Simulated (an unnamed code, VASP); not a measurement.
# GaPO4 in two plane-wave programs

Wanted: the spread between two codes on one cell, functional and k mesh. The cell is taken from a series of runs on this material, whose earlier steps may have relaxed, scaled, displaced or heated it; both programs get it as it stands.

Main program and level: unnamed code; plane waves, with VASP 6.6.1 beside it; r2SCAN.

### 1. The starting structure

It takes space group P3_121 (No. 152, trigonal). The conventional cell has a = 4.899 Å, b = 4.899 Å, c = 11.034 Å, α = 90.00°, β = 90.00°, γ = 120.00°. Ga has 4 O at 1.81 to 1.82 Å nearest. Nearest to P lie 4 O at 1.52 to 1.53 Å. Nearest to O lie 1 P at 1.53 Å and 1 Ga at 1.81 Å. Nearest to O lie 1 P at 1.52 Å and 1 Ga at 1.82 Å. Farther neighbours and most contacts between anions are not listed.

### 2. The unnamed code: relaxation of cell and atoms, r2SCAN

The unnamed code runs on its default PAW (the set named soft_2) files.

The relaxed volume is the usual yardstick between codes: in a stiff, nearly cubic crystal its relative difference is about their pressure difference at one cell divided by the bulk modulus.

Input file input.yaml:

```yaml
crystal:
  lattice:
    - [4.899, 0.0, 0.0]
    - [-2.4495, 4.2426584531, 0.0]
    - [0.0, 0.0, 11.034]
  atoms:
    - { symbol: Ga, position: [0.4565, 0.0, 0.3333333333] }
    - { symbol: Ga, position: [0.0, 0.4565, 0.6666666667] }
    - { symbol: Ga, position: [0.5435, 0.5435, 0.0] }
    - { symbol: P, position: [0.4558, 0.0, 0.8333333333] }
    - { symbol: P, position: [0.0, 0.4558, 0.1666666667] }
    - { symbol: P, position: [0.5442, 0.5442, 0.5] }
    - { symbol: O, position: [0.4069, 0.3169, 0.3928] }
    - { symbol: O, position: [0.6831, 0.09, 0.7261333333] }
    - { symbol: O, position: [0.91, 0.5931, 0.0594666667] }
    - { symbol: O, position: [0.3169, 0.4069, 0.6072] }
    - { symbol: O, position: [0.09, 0.6831, 0.2738666667] }
    - { symbol: O, position: [0.5931, 0.91, 0.9405333333] }
    - { symbol: O, position: [0.4087, 0.2714, 0.8723] }
    - { symbol: O, position: [0.7286, 0.1373, 0.2056333333] }
    - { symbol: O, position: [0.8627, 0.5913, 0.5389666667] }
    - { symbol: O, position: [0.2714, 0.4087, 0.1277] }
    - { symbol: O, position: [0.1373, 0.7286, 0.7943666667] }
    - { symbol: O, position: [0.5913, 0.8627, 0.4610333333] }
kpoints:
  mp_grid: { grid: [6, 6, 2] }
hamiltonian:
  xc: r2scan
scf:
  occupations: { method: gaussian, width: 0.02 }
output:
  forces: true
  stress: true
  eigenvalues: true
relax:
  adjacent_minimum: "off"
  f_tol: 0.005
  max_steps: 60
  cell: { stress_tol: 0.03 }
```

Started as:

```
dft run input.yaml --threads 8 --pin off --max-ram 32768MiB --backend cpu --events-out ev --progress --plain --runs-dir out
```

Numbers of over 12 decimals in the logs are rounded to 6 here.

Output:

```text
Engine: dft, aarch64-unknown-linux-gnu
Pseudopotentials: kind: paw
Pseudopotential: Ga, paw, valence charge 13, recommended cutoff 500 eV (meta_gga), Ga.paw
Pseudopotential: P, paw, valence charge 5, recommended cutoff 500 eV (meta_gga), P.paw
Pseudopotential: O, paw, valence charge 6, recommended cutoff 500 eV (meta_gga), O.paw
Functional definition: r2SCAN
  parameter k0 = 0.174
  parameter k1 = 0.065
  parameter a1 = 4.9479
  exchange = r2scan_x(k0 = k0, k1 = k1, a1 = a1)
  correlation = r2scan_c
Crystal: 18 atoms, lattice volume = 229.339 Å³
Basis set: ecut = 500 eV, 5747 PW (Γ), exchange–correlation on 144×144×324 points (64 copies of the dense FFT grid, shifted against one another)
Bands: 81, of which v1, the nominal top of the filled ones, is band 63 counted from 1 (62 counted from 0)
Symmetry: 6 space group operations
Space group: P3121 (ITA 152), of the structure as read, at distance tolerance 6.1e-5 Å
k-points: 14 of 72 (time reversal used)
Non-local potential: Ga, projectors of the file, l = 0: 2, l = 1: 2, l = 2: 3, l = 3: 1
Non-local potential: P, projectors of the file, l = 0: 2, l = 1: 2, l = 2: 2
Non-local potential: O, projectors of the file, l = 0: 2, l = 1: 2, l = 2: 1
PAW form: soft (Blöchl's): semilocal exchange-correlation on the pseudo side does not see the compensation charge
PAW frozen core: Ga, regenerated for the run's functional (the file was generated under x = pbe(κ = 0.804, μ = 0.219515), c = pbe(β = 0.066725))
PAW frozen core: P, regenerated for the run's functional (the file was generated under x = pbe(κ = 0.804, μ = 0.219515), c = pbe(β = 0.066725))
PAW frozen core: O, regenerated for the run's functional (the file was generated under x = pbe(κ = 0.804, μ = 0.219515), c = pbe(β = 0.066725))
PAW one-centre angular grid: Ga, 590 points (default); XC on 160 Gauss nodes
PAW one-centre angular grid: P, 302 points (default); XC on 160 Gauss nodes
PAW one-centre angular grid: O, 302 points (default); XC on 160 Gauss nodes
Initial density: superposition of atomic densities (neutral atoms: chi_scale 0, normalization atom), corrected by the library's trained network
Initial wavefunctions: pseudopotential atomic-orbital guess
Functional: x = r2scan, c = r2scan; τ floored in thin density (d = 2e-4 eV/Å³)
SCF iter   1: F=—  HF=-20481.348568 eV  |F-HF|=—  |Δ(HF+E_count)|=         —  Δρ=1.03e-2  dr2=1.72e-1  dr2_τ=1.58e0  ethr=1.77e-3  ⟨swp⟩=7.1  Hψ=5515  notcnv=0  defer=46
preconditioner: auto → Resta (q_TF=auto, 2.469 Å⁻¹)  ε∞=3.1  [insulator: Δε(μ)=5.519 eV  Ē_g=19.007 eV  σ=0.020 eV  W_gap=1.00  n_scr=50 (ndim 8)  ℏωp=27.5 eV  f_vac=0.152  D(μ)=0.00/eV (n_scr^D=0)  ε∞_Penn≈3.1]
SCF iter   2: F=—  HF=-20481.687469 eV  |F-HF|=—  |Δ(HF+E_count)|=   3.39e-1  Δρ=5.29e-3  dr2=3.58e-2  dr2_τ=3.26e-3  ethr=1.36e-4  ⟨swp⟩=3.9  Hψ=2404  notcnv=0  defer=165
SCF iter   3: F=—  HF=-20481.686032 eV  |F-HF|=—  |Δ(HF+E_count)|=   1.44e-3  Δρ=2.21e-3  dr2=4.56e-3  dr2_τ=3.90e-4  ethr=2.84e-5  ⟨swp⟩=2.1  Hψ=1774  notcnv=0  defer=165
SCF iter   4: F=—  HF=-20481.685309 eV  |F-HF|=—  |Δ(HF+E_count)|=   7.23e-4  Δρ=3.36e-4  dr2=2.26e-4  dr2_τ=7.70e-5  ethr=3.62e-6  ⟨swp⟩=2.0  Hψ=1878  notcnv=0  defer=165
SCF iter   5: F=—  HF=-20481.685301 eV  |F-HF|=—  |Δ(HF+E_count)|=   7.91e-6  Δρ=1.38e-4  dr2=2.78e-5  dr2_τ=5.81e-6  ethr=1.79e-7  ⟨swp⟩=2.0  Hψ=1743  notcnv=0  defer=165
SCF iter   6: F=—  HF=-20481.685664 eV  |F-HF|=—  |Δ(HF+E_count)|=   3.63e-4  Δρ=3.32e-5  dr2=2.67e-6  dr2_τ=2.06e-7  ethr=2.21e-8  ⟨swp⟩=2.1  Hψ=1677  notcnv=0  defer=165
SCF iter   7: F=—  HF=-20481.685665 eV  |F-HF|=—  |Δ(HF+E_count)|=   8.36e-7  Δρ=1.50e-5  dr2=4.46e-7  dr2_τ=3.44e-8  ethr=2.12e-9  ⟨swp⟩=2.0  Hψ=1877  notcnv=0  defer=165
SCF iter   8: F=-20481.685665 eV  HF=-20481.685665 eV  |F-HF|=1.97e-8  |Δ(HF+E_count)|=   3.45e-8  Δρ=4.88e-6  dr2=4.94e-8  dr2_τ=4.15e-9  ethr=7.94e-11  ⟨swp⟩=14.7  Hψ=6322  notcnv=0
SCF 1 converged in 8 iterations: F = -20481.685665 eV  dr2 = 4.94e-8
  greatest PAW one-centre occupation: 0.996 electrons in one spin orbital (limit 2), on the Ga atom at site 2 (counted from 0), in its partial waves of l = 2
relax step   1: F+E_penalty+E_count = -20481.68566504 eV  Δ(F+E_penalty+E_count) = +0.000e0 eV  max|allowed force component| = 5.153e-1 eV/Å  Δτ_max = 0.0000 Å  P = +2.545 GPa  Ω = 229.339 Å³  (8 SCF iters, dr2 threshold 1.00e-7 eV, accepted)
Crystal: 18 atoms, lattice volume = 230.829 Å³
Basis set: ecut = 500 eV, 5795 PW (Γ), exchange–correlation on 144×144×324 points (64 copies of the dense FFT grid, shifted against one another)
Initial density: handed on by an earlier stage of this run
Initial wavefunctions: those handed on with the density
iter 1 solved again at ethr=2.94e-6 eV; its pass at ethr=3.10e-3 eV (dr2=3.70e-3 eV) is discarded
[...]
SCF iter   4: F=—  HF=-20481.720157 eV  |F-HF|=—  |Δ(HF+E_count)|=   1.67e-8  Δρ=7.27e-7  dr2=5.05e-10  dr2_τ=2.93e-10  ethr=8.19e-12  ⟨swp⟩=2.0  Hψ=1986  notcnv=0
SCF iter   5: F=—  HF=-20481.720157 eV  |F-HF|=—  |Δ(HF+E_count)|=  2.44e-10  Δρ=2.98e-7  dr2=1.44e-10  dr2_τ=1.87e-11  ethr=1.00e-12  ⟨swp⟩=7.1  Hψ=5041  notcnv=0
SCF iter   6: F=-20481.720157 eV  HF=-20481.720157 eV  |F-HF|=1.09e-11  |Δ(HF+E_count)|=  1.09e-11  Δρ=7.83e-8  dr2=1.35e-11  dr2_τ=2.77e-12  ethr=1.00e-12  ⟨swp⟩=4.4  Hψ=3675  notcnv=0
SCF 8 converged in 6 iterations: F = -20481.720157 eV  dr2 = 1.35e-11
relax step   8: F+E_penalty+E_count = -20481.72015722 eV  Δ(F+E_penalty+E_count) = -9.934e-4 eV  max|allowed force component| = 4.094e-3 eV/Å  Δτ_max = 0.0000 Å  P = +0.001 GPa  Ω = 230.940 Å³  stress off target by 2.30e-3 GPa  SCF on the basis re-selected at this cell (its energy is not comparable with the rows above)  (6 SCF iters)
basis re-selected at this cell: Δ(F+E_penalty+E_count) = -9.934e-4 eV, ΔP = -0.004 GPa vs the last step (what re-selecting the basis moved, of the pressure what is left beyond the Pulay correction that the steps carried, after the strain that the cell walked since its last selection, with what the two solves' SCF thresholds leave and, on support functions, any second-order correction that the steps lacked; it is no m [...]
SCF converged after 6 iterations
Free energy (F): -20481.720157 eV
Harris-Foulkes:  -20481.720157 eV  (|F-HF|=1.09e-11)
Internal energy: -20481.720157 eV  (E = F + TS)
E sigma→0 (E₀):  -20481.720157 eV
Fermi energy:    5.523321 eV
--- Per-component energies (eV) ---
  E_band       = -714.890386
  E_kinetic    = 2721.739832
  E_local      = -12597.088001  (includes V_loc(G=0)·N_el)
  E_nonlocal   = 1969.150304
  E_hartree    = 5269.890743
  E_xc         = -1242.749570
  E_vxc        = -1647.638603  (∫ρ·V_xc dr)
  E_paw        = -9697.501163  (= ΣΔE_a)
  E_vpaw       = -1804.842753  (= ΣTr[D̂ρ^β])
  E_aug_tail   = 0.012953  (compensation charges beyond the density's cutoff)
  E_vtau       = 103.994419  (kinetic-family band-sum trace: ∫τ·v_τ [+ j·A + Jᵃ·Aᵃ] dr)
  E_ewald      = -6902.560229
  E_core_change = -2.615027  (= ΣΔE_core)
  E_smearing   = -0.000000  (= −TS)
  E_closure    = -0.000000  (closes the sum)
  Σ components = -20481.720157   (vs F -20481.720157, Δ=0.00e0)
--- Forces (eV/Å), atoms counted from 1 ---
  atom   1  Ga     0.00223216    -0.00000000     0.00000000
  atom   2  Ga    -0.00111608     0.00193311    -0.00000000
  atom   3  Ga    -0.00111608    -0.00193311     0.00000000
  atom   4  P     -0.00409351     0.00000000     0.00000000
  atom   5  P      0.00204676    -0.00354508    -0.00000000
  atom   6  P      0.00204676     0.00354508     0.00000000
  atom   7  O     -0.00101417    -0.00047855     0.00012091
  atom   8  O      0.00092152    -0.00063902     0.00012091
  atom   9  O      0.00009265     0.00111757     0.00012091
  atom  10  O      0.00009265    -0.00111757    -0.00012091
  atom  11  O     -0.00101417     0.00047855    -0.00012091
  atom  12  O      0.00092152     0.00063902    -0.00012091
  atom  13  O      0.00122944     0.00196828     0.00096204
  atom  14  O     -0.00231930     0.00008059     0.00096204
  atom  15  O      0.00108986    -0.00204887     0.00096204
  atom  16  O      0.00108986     0.00204887    -0.00096204
  atom  17  O      0.00122944    -0.00196828    -0.00096204
  atom  18  O     -0.00231930    -0.00008059    -0.00096204
  max |Σ_I F_I| component: 8.73e-17 eV/Å
--- Stress (GPa, compression-positive) ---
        0.002304       0.000000      -0.000000
        0.000000       0.002304       0.000000
       -0.000000       0.000000      -0.000390
  P = ⅓ Tr σ = 0.0014 GPa (0.014 kbar)
--- Band table (eV; the first three rows and the last of 14) ---
  k-point 0: bands = [... 59 lower, 2.3596, 2.6492, 2.7170, 2.7170, 8.2287, 10.0072, 10.0072, 12.2493, ... 14 higher]
  k-point 1: bands = [... 59 lower, 2.6469, 2.6498, 2.6498, 2.7154, 8.8014, 8.8014, 10.7694, 12.0560, ... 14 higher]
  k-point 2: bands = [... 59 lower, 2.3781, 2.6331, 2.7031, 2.7514, 8.6488, 10.0880, 10.1997, 12.1670, ... 14 higher]
  k-point 13: bands = [... 59 lower, 2.5462, 2.6906, 2.7182, 2.7182, 10.3710, 10.3710, 10.6539, 12.2441, ... 14 higher]
--- Relaxed structure (7 steps of the walk, 7 accepted, 1 SCFs on fresh bases) ---
  F+E_penalty+E_count = -20481.72015722 eV   max|allowed force component| = 4.094e-3 eV/Å   (the final SCF, on the basis selected at the relaxed cell)
  cell:  # Å, volume = 230.9403 Å³
    - [4.905207, 0, -1.0335955736605046e-18]
    - [-2.452604, 4.248034, 4.901453175984266e-19]
    - [-2.327963576204066e-18, 0, 11.082925]
  atoms:
    - { symbol: Ga, position: [0.456240, 0, 0.333333] }
    - { symbol: Ga, position: [3.2183255995291993e-19, 0.456240, 0.666667] }
    - { symbol: Ga, position: [0.543760, 0.543760, 0] }
    - { symbol: P, position: [0.456048, 0, 0.833333] }
    - { symbol: P, position: [0, 0.456048, 0.166667] }
    - { symbol: P, position: [0.543952, 0.543952, 0.5] }
    - { symbol: O, position: [0.407869, 0.318986, 0.392129] }
    - { symbol: O, position: [0.681014, 0.088884, 0.725462] }
    - { symbol: O, position: [0.911116, 0.592131, 0.058795] }
    - { symbol: O, position: [0.318986, 0.407869, 0.607871] }
    - { symbol: O, position: [0.088884, 0.681014, 0.274538] }
    - { symbol: O, position: [0.592131, 0.911116, 0.941205] }
    - { symbol: O, position: [0.408346, 0.273857, 0.871650] }
    - { symbol: O, position: [0.726143, 0.134489, 0.204983] }
    - { symbol: O, position: [0.865511, 0.591654, 0.538317] }
    - { symbol: O, position: [0.273857, 0.408346, 0.128350] }
    - { symbol: O, position: [0.134489, 0.726143, 0.795017] }
    - { symbol: O, position: [0.591654, 0.865511, 0.461683] }
```

The job ended after 75 s (8 threads of Arm Neoverse V1, shared host; peak memory 1.6 GiB).

[end of part 1 of 2]

[Lines on the potential files, build, host, timing and source positions are cut from VASP's logs without a mark.]

[Logs are printed without paths, hosts, clocks, repeated set-up lines and the standing remarks that a program may print on its own settings, such as how far it seeks lower states.]

[Hosts, paths, dates, database ids (printed as entryN), source tags and the programs' standing remarks are cut or masked in the printed files.]

[VASP runs that did not converge can be left out without a line of their own.]
